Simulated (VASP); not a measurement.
# Mg16Ge7As (a cell with a defect) in VASP: settings compared

The runs below take Mg16Ge7As (a cell with a defect) through electric field gradients, with PBE, r2SCAN.

Everything below comes from runs of VASP 6.6.1. Logs are shortened: lines on timing, memory, paths and dates and some standing lists are left out, and cuts for length are marked.

### Step 1. The crystal as given

The cell holds a defect, 24 atoms: a = 9.020 Å, b = 9.020 Å, c = 9.020 Å, α = 60.00°, β = 60.00°, γ = 60.00°.

### Step 2. Electric field gradients, PBE

File INCAR:

```
  ALGO = Fast
  EDIFF = 1E-8
  ENCUT = 520
  GGA = PE
  ISIF = 2
  ISMEAR = -1
  LASPH = True
  LCHARG = False
  LEFG = True
  LREAL = Auto
  LWAVE = False
  NBANDS = 86
  NELECT = 134.0
  NELM = 100
  PREC = Accurate
  SIGMA = 0.01
```

File KPOINTS:

```
k-points
0
Gamma
  3 3 3
```

File POSCAR:

```
Mg16Ge7As
1.0
    0.0000000000      6.3780000000      6.3780000000
    6.3780000000      0.0000000000      6.3780000000
    6.3780000000      6.3780000000      0.0000000000
Mg As Ge
16 1 7
Direct
    0.1250000000      0.1250000000      0.1250000000
    0.1250000000      0.1250000000      0.6250000000
    0.1250000000      0.6250000000      0.1250000000
    0.1250000000      0.6250000000      0.6250000000
    0.6250000000      0.1250000000      0.1250000000
    0.6250000000      0.1250000000      0.6250000000
    0.6250000000      0.6250000000      0.1250000000
    0.6250000000      0.6250000000      0.6250000000
    0.3750000000      0.3750000000      0.3750000000
    0.3750000000      0.3750000000      0.8750000000
    0.3750000000      0.8750000000      0.3750000000
    0.3750000000      0.8750000000      0.8750000000
    0.8750000000      0.3750000000      0.3750000000
    0.8750000000      0.3750000000      0.8750000000
    0.8750000000      0.8750000000      0.3750000000
    0.8750000000      0.8750000000      0.8750000000
    0.0000000000      0.0000000000      0.0000000000
    0.0000000000      0.0000000000      0.5000000000
    0.0000000000      0.5000000000      0.0000000000
    0.0000000000      0.5000000000      0.5000000000
    0.5000000000      0.0000000000      0.0000000000
    0.5000000000      0.0000000000      0.5000000000
    0.5000000000      0.5000000000      0.0000000000
    0.5000000000      0.5000000000      0.5000000000
```

Potentials or basis: VASP PAW PBE potentials, release 64 (Mg, As, Ge_d).

Command:

```bash
> cat potpaw_PBE.64/Mg/POTCAR potpaw_PBE.64/As/POTCAR potpaw_PBE.64/Ge_d/POTCAR > POTCAR
> mpirun -np 1 vasp_std > vasp.out
```

OUTCAR:

```text
EDIFF = 1E-8
   ENCUT = 520
   GGA = PE
   ISIF = 2
   ISMEAR = -1
   LASPH = True
   LREAL = Auto
   NELECT = 134.0
   NELM = 100
   PREC = Accurate

 ion  position               nearest neighbor table
   1  0.125  0.125  0.125-  17 2.76  18 2.76  19 2.76  21 2.76  14 3.19  15 3.19  10 3.19  11 3.19
                            12 3.19  13 3.19
   2  0.125  0.125  0.625-  17 2.76  18 2.76  20 2.76  22 2.76  14 3.19  16 3.19   9 3.19  11 3.19
                            12 3.19  13 3.19
   3  0.125  0.625  0.125-  17 2.76  19 2.76  20 2.76  23 2.76  15 3.19  16 3.19   9 3.19  10 3.19
                            12 3.19  13 3.19
   4  0.125  0.625  0.625-  18 2.76  19 2.76  20 2.76  24 2.76  15 3.19  16 3.19   9 3.19  10 3.19
                            11 3.19  14 3.19
   5  0.625  0.125  0.125-  17 2.76  21 2.76  22 2.76  23 2.76  15 3.19  16 3.19   9 3.19  10 3.19
                            11 3.19  14 3.19
   6  0.625  0.125  0.625-  18 2.76  21 2.76  22 2.76  24 2.76  15 3.19  16 3.19   9 3.19  10 3.19
                            12 3.19  13 3.19
   7  0.625  0.625  0.125-  19 2.76  21 2.76  23 2.76  24 2.76  14 3.19  16 3.19   9 3.19  11 3.19
                            12 3.19  13 3.19
   8  0.625  0.625  0.625-  20 2.76  22 2.76  23 2.76  24 2.76  14 3.19  15 3.19  10 3.19  11 3.19
                            12 3.19  13 3.19
   9  0.375  0.375  0.375-  20 2.76  22 2.76  23 2.76  24 2.76   6 3.19   7 3.19   2 3.19   3 3.19
[... 27 lines left out ...]
  23  0.500  0.500  0.000-   3 2.76   5 2.76   7 2.76   8 2.76   9 2.76  10 2.76  12 2.76  14 2.76

  24  0.500  0.500  0.500-   4 2.76   6 2.76   7 2.76   8 2.76   9 2.76  10 2.76  11 2.76  13 2.76

  LATTYP: Found a face centered cubic cell.
 ALAT       =    12.7560000000

  Lattice vectors:

 A1 = (   0.0000000000,   6.3780000000,   6.3780000000)
 A2 = (   6.3780000000,   0.0000000000,   6.3780000000)
 A3 = (   6.3780000000,   6.3780000000,   0.0000000000)

Analysis of symmetry for initial positions (statically):
=====================================================================
 Subroutine PRICEL returns:
 Original cell was already a primitive cell.

 Routine SETGRP: Setting up the symmetry group for a
 face centered cubic supercell.

 Subroutine GETGRP returns: Found 48 space group operations
 (whereof 48 operations were pure point group operations)
 out of a pool of 48 trial point group operations.

The static configuration has the point symmetry O_h .

Analysis of symmetry for dynamics (positions and initial velocities):
=====================================================================
 Subroutine PRICEL returns:
 Original cell was already a primitive cell.

 Routine SETGRP: Setting up the symmetry group for a
 face centered cubic supercell.

 Subroutine GETGRP returns: Found 48 space group operations
 (whereof 48 operations were pure point group operations)
 out of a pool of 48 trial point group operations.

The dynamic configuration has the point symmetry O_h .

 Subroutine INISYM returns: Found 48 space group operations
 (whereof 48 operations are pure point group operations),
 and found     1 'primitive' translations

----------------------------------------------------------------------------------------

                                     Primitive cell

  volume of cell :     518.8998

  direct lattice vectors                    reciprocal lattice vectors
     0.000000000  6.378000000  6.378000000    -0.078394481  0.078394481  0.078394481
     6.378000000  0.000000000  6.378000000     0.078394481 -0.078394481  0.078394481
     6.378000000  6.378000000  0.000000000     0.078394481  0.078394481 -0.078394481

  length of vectors
     9.019854101  9.019854101  9.019854101     0.135783224  0.135783224  0.135783224

  position of ions in fractional coordinates (direct lattice)
     0.125000000  0.125000000  0.125000000
     0.125000000  0.125000000  0.625000000
     0.125000000  0.625000000  0.125000000
     0.125000000  0.625000000  0.625000000
     0.625000000  0.125000000  0.125000000
     0.625000000  0.125000000  0.625000000
[... 16 lines left out ...]
     0.500000000  0.500000000  0.000000000
     0.500000000  0.500000000  0.500000000

  ion indices of the primitive-cell ions
   primitive index   ion index
                 1           1
                 2           2
                 3           3
                 4           4
                 5           5
                 6           6
[... 16 lines left out ...]
                23          23
                24          24

----------------------------------------------------------------------------------------

 KPOINTS: k-points

Automatic generation of k-mesh.
 Grid dimensions read from file:
 generate k-points for:    3    3    3

[... 39 lines left out ...]
   LASPH  =      T    aspherical Exc in radial PAW
   ENCUT  =  520.0 eV  38.22 Ry    6.18 a.u.  16.77 16.77 16.77*2*pi/ulx,y,z
   NELM   =    100;   NELMIN=  2; NELMDL= -5     # of ELM steps
   EDIFF  = 0.1E-07   stopping-criterion for ELM
   LREAL  =      T    real-space projection
   EDIFFG = 0.1E-06   stopping-criterion for IOM
   NSW    =      0    number of steps for IOM
   IBRION =     -1    ionic relax: 0-MD 1-quasi-New 2-CG
   NFREE  =      0    steps in history (QN), initial steepest desc. (CG)
   ISIF   =      2    stress and relaxation
   ISYM   =      2    0-nonsym 1-usesym 2-fastsym
   POTIM  = 0.5000    time-step for ionic-motion
   TEBEG  =    0.0;   TEEND  =   0.0 temperature during run
   PSTRESS=    0.0 pullay stress
   NELECT =     134.0000    total number of electrons
   NUPDOWN=      -1.0000    fix difference up-down
   EMIN   =  10.00;   EMAX   =-10.00  energy-range for DOS
   EFERMI =   0.00;   METHOD = LEGACY
   ISMEAR =    -1;   SIGMA  =   0.01  broadening in eV -4-tet -1-fermi 0-gaus
   EFERMI_NEDOS =   21; number of points for ismear=-14 and -15
   IALGO  =     68    algorithm
   IMIX   =      4    mixing-type and parameters
     AMIX     =   0.40;   BMIX     =  1.00
     AMIX_MAG =   1.60;   BMIX_MAG =  1.00
  volume/ion in A,a.u.               =      21.62       145.90
  Fermi-wavevector in a.u.,A,eV,Ry     =   1.042514  1.970066 14.787295  1.086836
  Thomas-Fermi vector in A             =   2.177183
   LORBIT       =      0    0 simple, 1 ext, 2 COOP (PROOUT), +10 PAW based schemes
   GGA     = PE    functional components
   LHFCALC =     F    Hartree Fock is set to
   AEXX    =    0.0000 exact exchange contribution
   IVDW    =     0    specifies the selected vdW correction
   LEPSILON=     F    determine dielectric tensor
   LRPA    =     F    only Hartree local field effects (RPA)
 non-spin polarized calculation
 RMM-DIIS sequential band-by-band and
  energy-cutoff  :      520.00
  volume of cell :      518.90
 maximum number of plane-waves:     14024
 NGX is ok and might be reduce to    70
   NGX = 33   NGY = 33   NGZ = 33

 number of electron     133.9999900 magnetization

 Free energy of the ion-electron system (eV)
  ---------------------------------------------------
  ext. energy  EPLUGINS =         0.00000000
  ---------------------------------------------------
  free energy    TOTEN  =       -71.10110762 eV

  energy without entropy =      -71.09969306  energy(sigma->0) =      -71.10040034

 E-fermi :   3.5591     XC(G=0):  -9.0242

 val. band max:        3.5521645941   @ k =   0.0000   0.0000   0.0000
 cond. band min:       3.6833524808   @ k =   0.0000   0.0000   0.0000
 fundamental gap:      0.1311878866
 Fermi energy:         3.5590938580

 k-point     1 :       0.0000    0.0000    0.0000
  band No.  band energies     occupation
      1     -20.0949      2.00000
      2     -20.0943      2.00000
      3     -20.0943      2.00000
      4     -20.0943      2.00000
      5     -20.0939      2.00000
      6     -20.0939      2.00000
[... 317 lines left out ...]
     78       6.1909      0.00000
     79       6.3037      0.00000
 [bands above 79 left out]

------------------------ aborting loop because EDIFF is reached ----------------------------------------

  FORCE on cell =-STRESS in cart. coord.  units (eV):
  Direction    XX          YY          ZZ          XY          YZ          ZX
  --------------------------------------------------------------------------------------
  -------------------------------------------------------------------------------------
  Total       -3.8280249     -3.8280249     -3.8280249      0.0000000      0.0000000      0.0000000
  in kB      -11.8195732    -11.8195732    -11.8195732      0.0000000      0.0000000      0.0000000
  external PRESSURE =     -11.8195732 kB  Pullay stress =       0.0000000 kB

 VOLUME and BASIS-vectors are now :
 -----------------------------------------------------------------------------
  energy-cutoff  :      520.00
  volume of cell :      518.90
      direct lattice vectors                 reciprocal lattice vectors
     0.000000000  6.378000000  6.378000000    -0.078394481  0.078394481  0.078394481
     6.378000000  0.000000000  6.378000000     0.078394481 -0.078394481  0.078394481
     6.378000000  6.378000000  0.000000000     0.078394481  0.078394481 -0.078394481

 POSITION                                       TOTAL-FORCE (eV/Angst)
 -----------------------------------------------------------------------------------
      1.59450      1.59450      1.59450         0.290587      0.290587      0.290587
      4.78350      4.78350      1.59450        -0.290587     -0.290587      0.290587
      4.78350      1.59450      4.78350        -0.290587      0.290587     -0.290587
      7.97250      4.78350      4.78350        -0.050700      0.050700      0.050700
      1.59450      4.78350      4.78350         0.290587     -0.290587     -0.290587
      4.78350      7.97250      4.78350         0.050700     -0.050700      0.050700
[... 16 lines left out ...]
      3.18900      3.18900      6.37800         0.000000      0.000000     -0.000000
      6.37800      6.37800      6.37800         0.000000      0.000000      0.000000
 -----------------------------------------------------------------------------------
    total drift:                               -0.000000      0.000000     -0.000000

  FREE ENERGIE OF THE ION-ELECTRON SYSTEM (eV)
  ---------------------------------------------------
  free  energy   TOTEN  =       -71.1011076221 eV

  energy  without entropy=      -71.0996930581  energy(sigma->0) =      -71.10040034

 Electric field gradients (V/A^2)
---------------------------------------------------------------------
 ion       V_xx      V_yy      V_zz      V_xy      V_xz      V_yz
---------------------------------------------------------------------
   1       0.000     0.000     0.000     2.785     2.785     2.785
   2      -0.000    -0.000     0.000     2.785    -2.785    -2.785
   3      -0.000     0.000    -0.000    -2.785     2.785    -2.785
   4      -0.000     0.000     0.000     0.178     0.178    -0.178
   5       0.000    -0.000    -0.000    -2.785    -2.785     2.785
   6       0.000    -0.000     0.000     0.178    -0.178     0.178
[... 16 lines left out ...]
  23       6.125     6.125   -12.251   -19.618    -0.003    -0.003
  24       0.000     0.000     0.000    -0.003    -0.003    -0.003
---------------------------------------------------------------------

 Electric field gradients after diagonalization (V/A^2)
 (convention: |V_zz| > |V_xx| > |V_yy|)
----------------------------------------------------------------------
 ion       V_xx      V_yy      V_zz     asymmetry (V_yy - V_xx)/ V_zz
----------------------------------------------------------------------
   1      -2.785    -2.785     5.571       0.000
   2      -2.785    -2.785     5.571       0.000
   3      -2.785    -2.785     5.571       0.000
   4       0.178     0.178    -0.355       0.000
   5      -2.785    -2.785     5.571       0.000
   6       0.178     0.178    -0.355       0.000
[... 16 lines left out ...]
  23     -13.493   -12.251    25.744       0.048
  24       0.003     0.003    -0.006       0.000
----------------------------------------------------------------------

           NMR quadrupolar parameters

 Cq : quadrupolar parameter    Cq=e*Q*V_zz/h
 eta: asymmetry parameters     (V_yy - V_xx)/ V_zz
 Q  : nuclear electric quadrupole moment in mb (millibarn)
----------------------------------------------------------------------
 ion       Cq(MHz)       eta       Q (mb)
----------------------------------------------------------------------
   1       0.013       0.000       1.000
   2       0.013       0.000       1.000
   3       0.013       0.000       1.000
   4      -0.001       0.000       1.000
   5       0.013       0.000       1.000
   6      -0.001       0.000       1.000
[... 16 lines left out ...]
  23       0.062       0.048       1.000
  24      -0.000       0.000       1.000
----------------------------------------------------------------------
```

It took 4.9 min on 1 thread of Intel Xeon 6975P-C (Granite Rapids), shared host; peak memory 0.77 GiB.

What came out:

```
Free energy            : -71.1011 eV
Largest force          : 0.503 eV/Å
Band gap on the k mesh : none (metal or under the smearing width)
```

Forces on the atoms (eV/Å):
```
Mg   0.291  0.291  0.291
Mg  -0.291 -0.291  0.291
Mg  -0.291  0.291 -0.291
Mg  -0.051  0.051  0.051
Mg   0.291 -0.291 -0.291
Mg   0.051 -0.051  0.051
Mg   0.051  0.051 -0.051
Mg  -0.051 -0.051 -0.051
Mg   0.051  0.051  0.051
Mg  -0.051 -0.051  0.051
Mg  -0.051  0.051 -0.051
Mg  -0.291  0.291  0.291
Mg   0.051 -0.051 -0.051
Mg   0.291 -0.291  0.291
Mg   0.291  0.291 -0.291
Mg  -0.291 -0.291 -0.291
As   0.000  0.000  0.000
Ge   0.000  0.000  0.000
Ge   0.000  0.000  0.000
Ge   0.000  0.000  0.000
Ge   0.000  0.000  0.000
Ge   0.000  0.000  0.000
Ge   0.000  0.000  0.000
Ge   0.000  0.000  0.000
```

Electric field gradients, principal values (V/Å²):
| atom | Vxx | Vyy | Vzz |
| --- | --- | --- | --- |
| 1 Mg | -2.785 | -2.785 | 5.571 |
| 2 Mg | -2.785 | -2.785 | 5.571 |
| 3 Mg | -2.785 | -2.785 | 5.571 |
| 4 Mg | 0.178 | 0.178 | -0.355 |
| 5 Mg | -2.785 | -2.785 | 5.571 |
| 6 Mg | 0.178 | 0.178 | -0.355 |
| 7 Mg | 0.178 | 0.178 | -0.355 |
| 8 Mg | 0.178 | 0.178 | -0.355 |
| 9 Mg | 0.178 | 0.178 | -0.355 |
| 10 Mg | 0.178 | 0.178 | -0.355 |
| 11 Mg | 0.178 | 0.178 | -0.355 |
| 12 Mg | -2.785 | -2.785 | 5.571 |
| 13 Mg | 0.178 | 0.178 | -0.355 |
| 14 Mg | -2.785 | -2.785 | 5.571 |
| 15 Mg | -2.785 | -2.785 | 5.571 |
| 16 Mg | -2.785 | -2.785 | 5.571 |
| 17 As | -0.001 | -0.001 | 0.001 |
| 18 Ge | -12.251 | -13.486 | 25.737 |
| 19 Ge | -12.251 | -13.486 | 25.737 |
| 20 Ge | -12.251 | -13.493 | 25.744 |
| 21 Ge | -12.251 | -13.486 | 25.737 |
| 22 Ge | -12.251 | -13.493 | 25.744 |
| 23 Ge | -12.251 | -13.493 | 25.744 |
| 24 Ge | 0.003 | 0.003 | -0.006 |

Caveat: the cell carries a net charge on a neutralising background, which shifts energy and pressure; the cell is charged against a uniform background, so pressure and absolute levels hang on convention.

(Continued in part 2 of 2.)
